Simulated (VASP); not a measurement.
# TlSn (P4/mmm) in VASP: single point with PBEsol

Aim: the single point of TlSn with PBEsol.

Everything below comes from runs of VASP 6.6.1. Logs are shortened: lines on timing, memory, paths and dates and some standing lists are left out, and cuts for length are marked.

## 1. The cell of the first run

It takes space group P4/mmm (No. 123, tetragonal). The conventional cell has a = 3.309 Å, b = 3.309 Å, c = 5.014 Å, α = 90.00°, β = 90.00°, γ = 90.00°. Tl (site symmetry 4/mmm) has 4 Tl at 3.31 Å and 8 Sn at 3.43 Å within 4.4 Å. Sn (site symmetry 4/mmm) has 4 Sn at 3.31 Å and 8 Tl at 3.43 Å within 4.4 Å.

## 2. Single point, PBEsol

INCAR reads:

```
SYSTEM = TlSn
ALGO     = Normal         ! electronic algorithm
EDIFF    = 1E-6           ! SCF threshold, eV
ENCUT    = 520            ! plane-wave cutoff, eV
GGA      = PS             ! functional
ISIF     = 2              ! what is computed and relaxed
ISMEAR   = 0              ! smearing method
LASPH    = .TRUE.         ! aspherical terms in the spheres
LCHARG   = .FALSE.        ! write CHGCAR
LREAL    = .FALSE.        ! projectors in reciprocal space
LWAVE    = .FALSE.        ! write WAVECAR
NBANDS   = 20             ! bands
NELM     = 100            ! most SCF steps
PREC     = Accurate       ! precision mode
SIGMA    = 0.1            ! smearing width, eV
```

KPOINTS reads:

```
k-points
0
G
  10 10 7
  0 0 0
```

POSCAR reads:

```
TlSn
1.0
    3.3087047032      0.0000000000      0.0000000000
    0.0000000000      3.3087047032      0.0000000000
    0.0000000000      0.0000000000      5.0138780000
Tl Sn
1 1
Direct
    0.0000000000      0.0000000000      0.0000000000
    0.5000000000      0.5000000000      0.5000000000
```

Potentials or basis: VASP PAW PBE potentials, release 64 (Tl_d, Sn_d).

On the command line:

```console
> cat potpaw_PBE.64/Tl_d/POTCAR potpaw_PBE.64/Sn_d/POTCAR > POTCAR
> mpirun -np 1 vasp_std > vasp.out
```

OUTCAR:

```text
SYSTEM = TlSn
   EDIFF = 1E-6
   ENCUT = 520
   GGA = PS
   ISIF = 2
   ISMEAR = 0
   LASPH = .TRUE.
   LREAL = .FALSE.
   NELM = 100
   PREC = Accurate

 ion  position               nearest neighbor table
   1  0.000  0.000  0.000-   2 3.43   2 3.43   2 3.43   2 3.43   2 3.43   2 3.43   2 3.43   2 3.43

   2  0.500  0.500  0.500-   1 3.43   1 3.43   1 3.43   1 3.43   1 3.43   1 3.43   1 3.43   1 3.43

  LATTYP: Found a simple tetragonal cell.
 ALAT       =     3.3087047032
 C/A-ratio  =     1.5153597706

  Lattice vectors:

 A1 = (   3.3087047032,   0.0000000000,   0.0000000000)
 A2 = (   0.0000000000,   3.3087047032,   0.0000000000)
 A3 = (   0.0000000000,   0.0000000000,   5.0138780000)

Analysis of symmetry for initial positions (statically):
=====================================================================
 Subroutine PRICEL returns:
 Original cell was already a primitive cell.

 Routine SETGRP: Setting up the symmetry group for a
 simple tetragonal supercell.

 Subroutine GETGRP returns: Found 16 space group operations
 (whereof 16 operations were pure point group operations)
 out of a pool of 16 trial point group operations.

The static configuration has the point symmetry D_4h.

Analysis of symmetry for dynamics (positions and initial velocities):
=====================================================================
 Subroutine PRICEL returns:
 Original cell was already a primitive cell.

 Routine SETGRP: Setting up the symmetry group for a
 simple tetragonal supercell.

 Subroutine GETGRP returns: Found 16 space group operations
 (whereof 16 operations were pure point group operations)
 out of a pool of 16 trial point group operations.

The dynamic configuration has the point symmetry D_4h.

 Subroutine INISYM returns: Found 16 space group operations
 (whereof 16 operations are pure point group operations),
 and found     1 'primitive' translations

----------------------------------------------------------------------------------------

                                     Primitive cell

  volume of cell :      54.8896

  direct lattice vectors                    reciprocal lattice vectors
     3.308704703  0.000000000  0.000000000     0.302233076  0.000000000  0.000000000
     0.000000000  3.308704703  0.000000000     0.000000000  0.302233076  0.000000000
     0.000000000  0.000000000  5.013878000     0.000000000  0.000000000  0.199446417

  length of vectors
     3.308704703  3.308704703  5.013878000     0.302233076  0.302233076  0.199446417

  position of ions in fractional coordinates (direct lattice)
     0.000000000  0.000000000  0.000000000
     0.500000000  0.500000000  0.500000000

  ion indices of the primitive-cell ions
   primitive index   ion index
                 1           1
                 2           2

----------------------------------------------------------------------------------------

 KPOINTS: k-points

Automatic generation of k-mesh.
 Grid dimensions read from file:
 generate k-points for:   10   10    7

 Generating k-lattice:

  Cartesian coordinates                     Fractional coordinates (reciprocal lattice)
     0.030223308  0.000000000  0.000000000     0.100000000  0.000000000  0.000000000
     0.000000000  0.030223308  0.000000000     0.000000000  0.100000000  0.000000000
     0.000000000  0.000000000  0.028492345     0.000000000  0.000000000  0.142857143

  Length of vectors
     0.030223308  0.030223308  0.028492345

  Shift w.r.t. Gamma in fractional coordinates (k-lattice)
     0.000000000  0.000000000  0.000000000

 Subroutine IBZKPT returns following result:
 ===========================================

 Found     84 irreducible k-points:

 Following reciprocal coordinates:
            Coordinates               Weight
  0.000000  0.000000  0.000000      1.000000
  0.100000  0.000000  0.000000      4.000000
  0.200000  0.000000  0.000000      4.000000
  0.300000  0.000000  0.000000      4.000000
  0.400000  0.000000  0.000000      4.000000
  0.500000  0.000000  0.000000      2.000000
[... 16 lines left out ...]
  0.100000  0.000000  0.142857      8.000000
  0.200000  0.000000  0.142857      8.000000
 [... further k-points ...]
   k-points           NKPTS =     84   k-points in BZ     NKDIM =     84   number of bands    NBANDS=     20
   number of dos      NEDOS =    301   number of ions     NIONS =      2
   total plane-waves  NPLWV =  31360
   dimension x,y,z NGX =    28 NGY =   28 NGZ =   40
   dimension x,y,z NGXF=    56 NGYF=   56 NGZF=   80
   ions per type =               1   1
   NGX,Y,Z   is equivalent  to a cutoff of  14.07, 14.07, 13.26 a.u.
   NGXF,Y,Z  is equivalent  to a cutoff of  28.14, 28.14, 26.53 a.u.
 SYSTEM =  TlSn
   PREC   = accura    normal or accurate (medium, high low for compatibility)
   ISTART =      0    job   : 0-new  1-cont  2-samecut
   ICHARG =      2    charge: 1-file 2-atom 10-const
   ISPIN  =      1    spin polarized calculation?
   LNONCOLLINEAR =      F non collinear calculations
   LSORBIT =      F    spin-orbit coupling
   LASPH  =      T    aspherical Exc in radial PAW
   ENCUT  =  520.0 eV  38.22 Ry    6.18 a.u.   6.15  6.15  9.32*2*pi/ulx,y,z
   NELM   =    100;   NELMIN=  2; NELMDL= -5     # of ELM steps
   EDIFF  = 0.1E-05   stopping-criterion for ELM
   LREAL  =      F    real-space projection
   EDIFFG = 0.1E-04   stopping-criterion for IOM
   NSW    =      0    number of steps for IOM
   IBRION =     -1    ionic relax: 0-MD 1-quasi-New 2-CG
   NFREE  =      0    steps in history (QN), initial steepest desc. (CG)
   ISIF   =      2    stress and relaxation
   ISYM   =      2    0-nonsym 1-usesym 2-fastsym
   POTIM  = 0.5000    time-step for ionic-motion
   TEBEG  =    0.0;   TEEND  =   0.0 temperature during run
   PSTRESS=    0.0 pullay stress
   NELECT =      27.0000    total number of electrons
   NUPDOWN=      -1.0000    fix difference up-down
   EMIN   =  10.00;   EMAX   =-10.00  energy-range for DOS
   EFERMI =   0.00;   METHOD = LEGACY
   ISMEAR =     0;   SIGMA  =   0.10  broadening in eV -4-tet -1-fermi 0-gaus
   EFERMI_NEDOS =   21; number of points for ismear=-14 and -15
   IALGO  =     38    algorithm
   IMIX   =      4    mixing-type and parameters
     AMIX     =   0.40;   BMIX     =  1.00
     AMIX_MAG =   1.60;   BMIX_MAG =  1.00
  volume/ion in A,a.u.               =      27.44       185.21
  Fermi-wavevector in a.u.,A,eV,Ry     =   1.292308  2.442109 22.722559  1.670061
  Thomas-Fermi vector in A             =   2.424024
   LORBIT       =      0    0 simple, 1 ext, 2 COOP (PROOUT), +10 PAW based schemes
   GGA     = PS    functional components
   LHFCALC =     F    Hartree Fock is set to
   AEXX    =    0.0000 exact exchange contribution
   IVDW    =     0    specifies the selected vdW correction
   LEPSILON=     F    determine dielectric tensor
   LRPA    =     F    only Hartree local field effects (RPA)
 non-spin polarized calculation
 Gauss-broadening in eV      SIGMA  =   0.10
  energy-cutoff  :      520.00
  volume of cell :       54.89
 maximum number of plane-waves:      1504
 NGX is ok and might be reduce to    28
   NGX = 13   NGY = 13   NGZ = 19

 number of electron      27.0000010 magnetization

 Free energy of the ion-electron system (eV)
  ---------------------------------------------------
  ext. energy  EPLUGINS =         0.00000000
  ---------------------------------------------------
  free energy    TOTEN  =        -6.82218481 eV

  energy without entropy =       -6.81303920  energy(sigma->0) =       -6.81761201

 E-fermi :   7.4173     XC(G=0): -10.5139

 val. band max:        7.4169276706   @ k =   0.3000   0.2000   0.4286
 cond. band min:       7.4175020409   @ k =   0.5000   0.5000   0.4286
 fundamental gap:      0.0005743703
 Fermi energy:         7.4173072352

 k-point     1 :       0.0000    0.0000    0.0000
  band No.  band energies     occupation
      1     -14.1899      2.00000
      2     -14.1217      2.00000
      3     -14.0408      2.00000
      4     -14.0408      2.00000
      5     -13.9993      2.00000
      6      -4.5054      2.00000
[... 12 lines left out ...]
     19      16.6639      0.00000
     20      16.6639      0.00000

 k-point     2 :       0.1000    0.0000    0.0000
  band No.  band energies     occupation
      1     -14.1788      2.00000
      2     -14.1160      2.00000
      3     -14.0467      2.00000
      4     -14.0403      2.00000
      5     -14.0041      2.00000
      6      -4.4692      2.00000
[... 12 lines left out ...]
     19      16.2622      0.00000
     20      16.7980      0.00000

 k-point     3 :       0.2000    0.0000    0.0000
  band No.  band energies     occupation
      1     -14.1580      2.00000
      2     -14.0927      2.00000
      3     -14.0620      2.00000
      4     -14.0388      2.00000
      5     -14.0168      2.00000
      6      -4.4026      2.00000
[... 12 lines left out ...]
     19      17.0952      0.00000
     20      18.4299      0.00000

 k-point     4 :       0.3000    0.0000    0.0000
  band No.  band energies     occupation
      1     -14.1456      2.00000
      2     -14.0808      2.00000
      3     -14.0503      2.00000
      4     -14.0369      2.00000
      5     -14.0323      2.00000
      6      -4.3559      2.00000
[... 12 lines left out ...]
     19      17.1090      0.00000
     20      19.2806      0.00000

 k-point     5 :       0.4000    0.0000    0.0000
  band No.  band energies     occupation
      1     -14.1402      2.00000
      2     -14.0960      2.00000
      3     -14.0449      2.00000
      4     -14.0354      2.00000
      5     -14.0113      2.00000
      6      -4.3301      2.00000
[... 12 lines left out ...]
     19      16.3926      0.00000
     20      18.4235      0.00000
[... 353 lines left out ...]
      6      -4.3605      2.00000
[... 12 lines left out ...]
     19      13.0557      0.00000
     20      14.0692      0.00000

 k-point    22 :       0.0000    0.0000    0.1429
  band No.  band energies     occupation
      1     -14.1899      2.00000
      2     -14.1211      2.00000
      3     -14.0408      2.00000
      4     -14.0408      2.00000
      5     -13.9993      2.00000
      6      -4.5055      2.00000
[... 12 lines left out ...]
     19      16.0467      0.00000
     20      16.0467      0.00000

 k-point    23 :       0.1000    0.0000    0.1429
  band No.  band energies     occupation
      1     -14.1787      2.00000
      2     -14.1154      2.00000
      3     -14.0467      2.00000
      4     -14.0402      2.00000
      5     -14.0041      2.00000
      6      -4.4692      2.00000
[... 12 lines left out ...]
     19      16.2657      0.00000
     20      16.3140      0.00000

 k-point    24 :       0.2000    0.0000    0.1429
  band No.  band energies     occupation
      1     -14.1578      2.00000
      2     -14.0922      2.00000
      3     -14.0622      2.00000
      4     -14.0388      2.00000
      5     -14.0168      2.00000
      6      -4.4024      2.00000
[... 12 lines left out ...]
     19      16.5146      0.00000
     20      17.9367      0.00000

 [... further k-points ...]

------------------------ aborting loop because EDIFF is reached ----------------------------------------

  FORCE on cell =-STRESS in cart. coord.  units (eV):
  Direction    XX          YY          ZZ          XY          YZ          ZX
  --------------------------------------------------------------------------------------
  -------------------------------------------------------------------------------------
  Total        0.0862258      0.0862258      0.1505534      0.0000000      0.0000000      0.0000000
  in kB        2.5168547      2.5168547      4.3945188      0.0000000      0.0000000      0.0000000
  external PRESSURE =       3.1427427 kB  Pullay stress =       0.0000000 kB

 VOLUME and BASIS-vectors are now :
 -----------------------------------------------------------------------------
  energy-cutoff  :      520.00
  volume of cell :       54.89
      direct lattice vectors                 reciprocal lattice vectors
     3.308704703  0.000000000  0.000000000     0.302233076  0.000000000  0.000000000
     0.000000000  3.308704703  0.000000000     0.000000000  0.302233076  0.000000000
     0.000000000  0.000000000  5.013878000     0.000000000  0.000000000  0.199446417

 POSITION                                       TOTAL-FORCE (eV/Angst)
 -----------------------------------------------------------------------------------
      0.00000      0.00000      0.00000         0.000000      0.000000      0.000000
      1.65435      1.65435      2.50694         0.000000      0.000000      0.000000
 -----------------------------------------------------------------------------------
    total drift:                                0.000000      0.000000      0.000000

  FREE ENERGIE OF THE ION-ELECTRON SYSTEM (eV)
  ---------------------------------------------------
  free  energy   TOTEN  =        -6.8221848127 eV

  energy  without entropy=       -6.8130392001  energy(sigma->0) =       -6.81761201
```

Wall time 1.7 min (1 thread of AMD EPYC 7R43 (Zen 3), shared host); peak memory 0.2 GiB.

Results:

* Free energy: -6.8222 eV
* Pressure: 0.3 GPa
* Band gap on the k mesh: zero (an odd number of electrons rules out a gap without spin polarisation)

Caveat: the PAW data sets were made with another functional, which shifts forces and pressure a little; spin-orbit coupling is left out, which moves the levels of the heavy elements.
